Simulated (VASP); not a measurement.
# GdAl2: structure and properties in VASP, part 6 of 15

What structure does GdAl2 take at this level, and what are its properties? The start is a computed cell from the Materials Project.

VASP 6.6.1, plane waves and PAW; the level of theory is named at each step.

So far, largest spin moment in the PAW sphere (μB): step 2 (magnetic order: ferromagnetic) 7.05; step 3 (magnetic order: antiferromagnetic within the cell) 6.96.

### Step 4. Magnetic order: antiferromagnetic, q = (0, 0, 1/2) (continued)

Level of this step: r2SCAN with rVV10, DFT+U (Gd f 5 eV), spin-polarised from an antiferromagnetic start; plane waves and PAW (Gd, Al) (VASP).

Parts of OUTCAR (step 4):

```text
  LATTYP: Found a trigonal (rhomboedric) cell.
 ALAT       =     9.6563635503
 COS(alpha) =     0.8333333333

 Subroutine GETGRP returns: Found 12 space group operations
 (whereof  6 operations were pure point group operations)

The static configuration has the point symmetry C_3v.
 The point group associated with its full space group is D_3d.

 Found     19 irreducible k-points:

   k-points           NKPTS =     19   k-points in BZ     NKDIM =     19   number of bands    NBANDS=     66

   dimension x,y,z NGX =    40 NGY =   40 NGZ =   80
   dimension x,y,z NGXF=    80 NGYF=   80 NGZF=  160

   ENCUT  =  450.0 eV  33.07 Ry    5.75 a.u.   9.64  9.64 19.29*2*pi/ulx,y,z

   NELECT =      96.0000    total number of electrons

atom =   1  type =  1  l = 3

 onsite density matrix

spin component  1

  0.9899 -0.0001 -0.0001  0.0000  0.0000 -0.0000 -0.0001
 -0.0001  0.9892 -0.0000 -0.0001 -0.0000 -0.0000  0.0001
 -0.0001 -0.0000  0.9899  0.0001  0.0000  0.0000 -0.0000
  0.0000 -0.0001  0.0001  0.9898  0.0001 -0.0000 -0.0000
  0.0000 -0.0000  0.0000  0.0001  0.9899 -0.0000  0.0001
 -0.0000 -0.0000  0.0000 -0.0000 -0.0000  0.9900 -0.0000
 -0.0001  0.0001 -0.0000 -0.0000  0.0001 -0.0000  0.9899

spin component  2

  0.0021  0.0000  0.0001 -0.0000  0.0000 -0.0000  0.0002
  0.0000  0.0007  0.0000  0.0001  0.0000  0.0000 -0.0000
  0.0001  0.0000  0.0020 -0.0001  0.0000 -0.0001 -0.0000
 -0.0000  0.0001 -0.0001  0.0021 -0.0001  0.0000  0.0000
  0.0000  0.0000  0.0000 -0.0001  0.0020  0.0001 -0.0001
 -0.0000  0.0000 -0.0001  0.0000  0.0001  0.0020 -0.0000
  0.0002 -0.0000 -0.0000  0.0000 -0.0001 -0.0000  0.0021

 occupancies and eigenvectors

  o =  0.0007  v =  0.0000  0.0000  0.0000  0.0000  0.0000  0.0000  0.0000  0.0386 -0.9964  0.0299  0.0488  0.0299  0.0000 -0.0386      0.0000  0.0000  0.0000  0.0000  0.0000  0.0000  0.0000  0.0000  0.0000  0.0000  0.0000  0.0000  0.0000  0.0000
  o =  0.0018  v =  0.0000  0.0000  0.0000  0.0000  0.0000  0.0000  0.0000  0.1449 -0.0000  0.2881 -0.0987 -0.5750  0.7174 -0.2022      0.0000  0.0000  0.0000  0.0000  0.0000  0.0000  0.0000  0.0000  0.0000  0.0000  0.0000  0.0000  0.0000  0.0000
  o =  0.0018  v =  0.0000  0.0000  0.0000  0.0000  0.0000  0.0000  0.0000  0.5009  0.0000 -0.5584 -0.2790 -0.2532 -0.2537 -0.4806      0.0000  0.0000  0.0000  0.0000  0.0000  0.0000  0.0000  0.0000  0.0000  0.0000  0.0000  0.0000  0.0000  0.0000
  o =  0.0020  v =  0.0000  0.0000  0.0000  0.0000  0.0000  0.0000  0.0000 -0.4548 -0.0845 -0.3523 -0.5753 -0.3523 -0.0000  0.4548      0.0000  0.0000  0.0000  0.0000  0.0000  0.0000  0.0000  0.0000  0.0000  0.0000  0.0000  0.0000  0.0000  0.0000
  o =  0.0021  v =  0.0000  0.0000  0.0000  0.0000  0.0000  0.0000  0.0000  0.3536 -0.0000 -0.4564 -0.0000  0.4564  0.5774  0.3536      0.0000  0.0000  0.0000  0.0000  0.0000  0.0000  0.0000  0.0000  0.0000  0.0000  0.0000  0.0000  0.0000  0.0000
  o =  0.0023  v =  0.0000  0.0000  0.0000  0.0000  0.0000  0.0000  0.0000  0.6058  0.0000  0.2700  0.0287 -0.3028 -0.2957  0.6166      0.0000  0.0000  0.0000  0.0000  0.0000  0.0000  0.0000  0.0000  0.0000  0.0000  0.0000  0.0000  0.0000  0.0000
  o =  0.0023  v =  0.0000  0.0000  0.0000  0.0000  0.0000  0.0000  0.0000  0.1668 -0.0000  0.4461 -0.7604  0.4245 -0.0112 -0.1207      0.0000  0.0000  0.0000  0.0000  0.0000  0.0000  0.0000  0.0000  0.0000  0.0000  0.0000  0.0000  0.0000  0.0000
  o =  0.9892  v =  0.0696  0.9883  0.0539  0.0881  0.0539  0.0000 -0.0696  0.0000  0.0000  0.0000  0.0000  0.0000  0.0000  0.0000      0.0000  0.0000  0.0000  0.0000  0.0000  0.0000  0.0000  0.0000  0.0000  0.0000  0.0000  0.0000  0.0000  0.0000
  o =  0.9898  v =  0.6413 -0.0000  0.4921 -0.3814 -0.1863 -0.0988  0.3958  0.0000  0.0000  0.0000  0.0000  0.0000  0.0000  0.0000      0.0000  0.0000  0.0000  0.0000  0.0000  0.0000  0.0000  0.0000  0.0000  0.0000  0.0000  0.0000  0.0000  0.0000
  o =  0.9898  v =  0.0477  0.0000 -0.1046  0.7132 -0.4674 -0.0528  0.5068  0.0000  0.0000  0.0000  0.0000  0.0000  0.0000  0.0000      0.0000  0.0000  0.0000  0.0000  0.0000  0.0000  0.0000  0.0000  0.0000  0.0000  0.0000  0.0000  0.0000  0.0000
  o =  0.9899  v = -0.3536  0.0000  0.4564 -0.0000 -0.4564 -0.5774 -0.3536  0.0000  0.0000  0.0000  0.0000  0.0000  0.0000  0.0000      0.0000  0.0000  0.0000  0.0000  0.0000  0.0000  0.0000  0.0000  0.0000  0.0000  0.0000  0.0000  0.0000  0.0000
  o =  0.9900  v =  0.4511 -0.1526  0.3494  0.5706  0.3494 -0.0000 -0.4511  0.0000  0.0000  0.0000  0.0000  0.0000  0.0000  0.0000      0.0000  0.0000  0.0000  0.0000  0.0000  0.0000  0.0000  0.0000  0.0000  0.0000  0.0000  0.0000  0.0000  0.0000
  o =  0.9900  v = -0.0873 -0.0000  0.2844 -0.0192 -0.4626  0.7968 -0.2496  0.0000  0.0000  0.0000  0.0000  0.0000  0.0000  0.0000      0.0000  0.0000  0.0000  0.0000  0.0000  0.0000  0.0000  0.0000  0.0000  0.0000  0.0000  0.0000  0.0000  0.0000
  o =  0.9900  v =  0.4955 -0.0000 -0.5768 -0.1104 -0.4467 -0.1387 -0.4369  0.0000  0.0000  0.0000  0.0000  0.0000  0.0000  0.0000      0.0000  0.0000  0.0000  0.0000  0.0000  0.0000  0.0000  0.0000  0.0000  0.0000  0.0000  0.0000  0.0000  0.0000

atom =   2  type =  1  l = 3

 onsite density matrix

spin component  1

spin component  2

 occupancies and eigenvectors

[...]
o =  0.9900  v =  0.0000  0.0000  0.0000  0.0000  0.0000  0.0000  0.0000  0.4511 -0.1526  0.3494  0.5706  0.3494 -0.0000 -0.4511      0.0000  0.0000  0.0000  0.0000  0.0000  0.0000  0.0000  0.0000  0.0000  0.0000  0.0000  0.0000  0.0000  0.0000
  o =  0.9900  v =  0.0000  0.0000  0.0000  0.0000  0.0000  0.0000  0.0000 -0.1467  0.0000  0.0078  0.0671  0.6148 -0.6475  0.4204      0.0000  0.0000  0.0000  0.0000  0.0000  0.0000  0.0000  0.0000  0.0000  0.0000  0.0000  0.0000  0.0000  0.0000
  o =  0.9900  v =  0.0000  0.0000  0.0000  0.0000  0.0000  0.0000  0.0000 -0.4813  0.0000  0.6430  0.0897  0.1886  0.4847  0.2764      0.0000  0.0000  0.0000  0.0000  0.0000  0.0000  0.0000  0.0000  0.0000  0.0000  0.0000  0.0000  0.0000  0.0000

 E-fermi :   5.8039

 spin component 1
 k-point     1 :       0.0000    0.0000    0.0000
  band No.  band energies     occupation
    ...
     46       4.0122      1.00000
     47       4.0122      1.00000
     48       5.6109      1.02108
     49       5.7146      0.83940
     50       5.7146      0.83940
     51       6.7092     -0.00000
     52       7.8387     -0.00000
     53       7.8387     -0.00000
     54       8.0413     -0.00000
     55       8.6012     -0.00000
    ...

 k-point     2 :       0.2000    0.0000    0.0000
  band No.  band energies     occupation
    ...
     45       4.4625      1.00000
     46       4.5038      1.00000
     47       4.6288      1.00000
     48       4.9289      1.00000
     49       5.7583      0.68746
     50       6.4462     -0.00003
     51       7.3910     -0.00000
     52       7.4887     -0.00000
     53       7.5305     -0.00000
     54       7.7246     -0.00000
    ...

 k-point     3 :       0.4000    0.0000    0.0000
  band No.  band energies     occupation
    ...
     43       3.9637      1.00000
     44       5.2340      1.00021
     45       5.3328      1.00215
     46       5.4856      1.02344
     47       5.5966      1.02853
     48       5.9440      0.03996
     49       5.9933     -0.01868
     50       6.7722     -0.00000
     51       6.8988     -0.00000
     52       6.9796     -0.00000
    ...

 k-point     4 :       0.2000    0.2000    0.0000
  band No.  band energies     occupation
    ...
     45       4.4476      1.00000
     46       4.4708      1.00000
     47       4.8838      1.00000
     48       5.3291      1.00200
     49       5.6374      0.99797
     50       6.1705     -0.01319
     51       6.9017     -0.00000
     52       7.4060     -0.00000
     53       7.8787     -0.00000
     54       8.1695     -0.00000
    ...

  Total       -0.2896346     -0.2896346     -0.2896346      0.3280786     -0.3280786     -0.3280786
  in kB       -1.8935951     -1.8935951     -1.8935951      2.1449367     -2.1449367     -2.1449367
  external PRESSURE =      -1.8935951 kB  Pullay stress =       0.0000000 kB

  energy-cutoff  :      450.00
  volume of cell :      245.06
      direct lattice vectors                 reciprocal lattice vectors
     0.000000000  3.942193911  3.942193911    -0.126832929  0.126832929  0.126832929
     3.942193911  0.000000000  3.942193911     0.126832929 -0.126832929  0.126832929
     7.884387823  7.884387823  0.000000000     0.063416464  0.063416464 -0.063416464

 POSITION                                       TOTAL-FORCE (eV/Angst)
 -----------------------------------------------------------------------------------
      3.94219      3.94219      3.94219         0.090328      0.090328     -0.090328
      7.88439      7.88439      3.94219         0.090328      0.090328     -0.090328
      5.91329      5.91329      5.91329        -0.090328     -0.090328      0.090328
      9.85548      9.85548      5.91329        -0.090328     -0.090328      0.090328
      0.98555      0.98555      0.98555        -0.000000      0.000000     -0.000000
      4.92774      4.92774      0.98555        -0.000000      0.000000     -0.000000
      0.98555      2.95665      2.95665        -0.000000      0.000000     -0.000000
      4.92774      6.89884      2.95665        -0.000000      0.000000     -0.000000
      2.95665      0.98555      2.95665        -0.000000      0.000000     -0.000000
      6.89884      4.92774      2.95665        -0.000000      0.000000     -0.000000
      2.95665      2.95665      0.98555        -0.000000      0.000000     -0.000000
      6.89884      6.89884      0.98555        -0.000000      0.000000     -0.000000
 -----------------------------------------------------------------------------------
    total drift:                                0.000000     -0.000000      0.000000

  FREE ENERGIE OF THE ION-ELECTRON SYSTEM (eV)
  ---------------------------------------------------
  free  energy   TOTEN  =      -221.4917969640 eV

  energy  without entropy=     -221.4832150386  energy(sigma->0) =     -221.48893632

 total charge
# of ion       s       p       d       f       tot
--------------------------------------------------
    1        2.043   5.631   0.635   6.936  15.244
    2        2.043   5.631   0.635   6.936  15.244
    3        2.043   5.631   0.635   6.936  15.244
    4        2.043   5.631   0.635   6.936  15.244
    5        0.413   0.399   0.000   0.000   0.812
    6        0.413   0.399   0.000   0.000   0.812
    7        0.413   0.399   0.000   0.000   0.812
    8        0.413   0.399   0.000   0.000   0.812
    9        0.413   0.399   0.000   0.000   0.812
   10        0.413   0.399   0.000   0.000   0.812
   11        0.411   0.404   0.000   0.000   0.815
   12        0.411   0.404   0.000   0.000   0.815
--------------------------------------------------
tot         11.469  25.725   2.539  27.744  67.476

 magnetization (x)
# of ion       s       p       d       f       tot
--------------------------------------------------
    1        0.000  -0.117   0.228   6.911   7.022
    2       -0.000   0.117  -0.228  -6.911  -7.022
    3        0.000  -0.117   0.228   6.911   7.022
    4       -0.000   0.117  -0.228  -6.911  -7.022
    5        0.000   0.000   0.000   0.000   0.000
    6        0.000   0.000   0.000   0.000   0.000
    7        0.000   0.000   0.000   0.000   0.000
    8        0.000   0.000   0.000   0.000   0.000
    9        0.000   0.000   0.000   0.000   0.000
   10        0.000   0.000   0.000   0.000   0.000
   11       -0.012  -0.024   0.000   0.000  -0.036
   12        0.012   0.024   0.000   0.000   0.036
--------------------------------------------------
tot          0.000   0.000  -0.000   0.000   0.000

[... 6 further parts left out ...]
```

This step gave:

- electronic steps: 29
- electrons: 96
- bands: 66
- irreducible k points: 19
- symmetry operations: 12
- free energy (TOTEN): -221.4918 eV
- energy at zero smearing: -221.4889 eV
- Fermi energy: 5.804 eV
- pressure: -0.1894 GPa

Spin moment in the PAW sphere by atom:

```
atom  spin moment in the PAW sphere (μB)
 Gd1                                7.02
 Gd2                               -7.02
 Gd3                                7.02
 Gd4                               -7.02
 Al5                                0.00
 Al6                                0.00
 Al7                                0.00
 Al8                                0.00
 Al9                                0.00
Al10                                0.00
Al11                               -0.04
Al12                                0.04
```

Force by atom:

```
atom  x (eV/Å)  y (eV/Å)  z (eV/Å)   size
 Gd1     0.090     0.090    -0.090  0.156
 Gd2     0.090     0.090    -0.090  0.156
 Gd3    -0.090    -0.090     0.090  0.156
 Gd4    -0.090    -0.090     0.090  0.156
 Al5     0.000     0.000     0.000  0.000
 Al6     0.000     0.000     0.000  0.000
 Al7     0.000     0.000     0.000  0.000
 Al8     0.000     0.000     0.000  0.000
 Al9     0.000     0.000     0.000  0.000
Al10     0.000     0.000     0.000  0.000
Al11     0.000     0.000     0.000  0.000
Al12     0.000     0.000     0.000  0.000
```

The energy lies +8.7 meV an atom from the first pattern. The run ends antiferromagnetic with a largest moment of 7.02 μB, and the mesh shows no gap.

Measured cost of this study's runs, whether or not they are used above (VASP, r2SCAN+U+rVV10, spin-polarised, GdAl2, cutoff 450 eV), all on 8 MPI ranks of Intel Xeon 6975P-C (Granite Rapids), shared host:

| run | atoms | k-mesh | runs | wall time |
| --- | --- | --- | --- | --- |
| SCF | 6 | 5×5×5 | 2 | 2.2 to 2.5 min each |
| SCF | 12 | 5×5×5 | 1 | 12 min |
| SCF | 12 | 4×4×3 | 1 | 5.5 min |
| cell relaxation | 6 | 4×4×4 | 1 | 4.6 min |
| SCF | 6 | 4×4×4 | 1 | 47 s |
| SCF and bands | 6 | 4×4×4 | 1 | 7.1 min |
| SCF and DOS | 6 | 6×6×6 | 1 | 2.2 min |
| SCF and field gradients | 6 | 4×4×4 | 1 | 2.1 min |

(Continued in part 7 of 15.)

[Lines on the potential files, build, host, timing and source positions are cut from VASP's logs without a mark.]

[Logs are printed without paths, hosts, clocks, repeated set-up lines and the standing remarks that a program may print on its own settings, such as how far it seeks lower states.]

[Hosts, paths, dates, database ids (printed as entryN), source tags and the programs' standing remarks are cut or masked in the printed files.]

[A measured line is paired with the nearest computed mode of its activity, which favours agreement.]

[In band tables of VASP the shares of atoms and orbitals are scaled to a sum of 1 inside the atoms' spheres.]
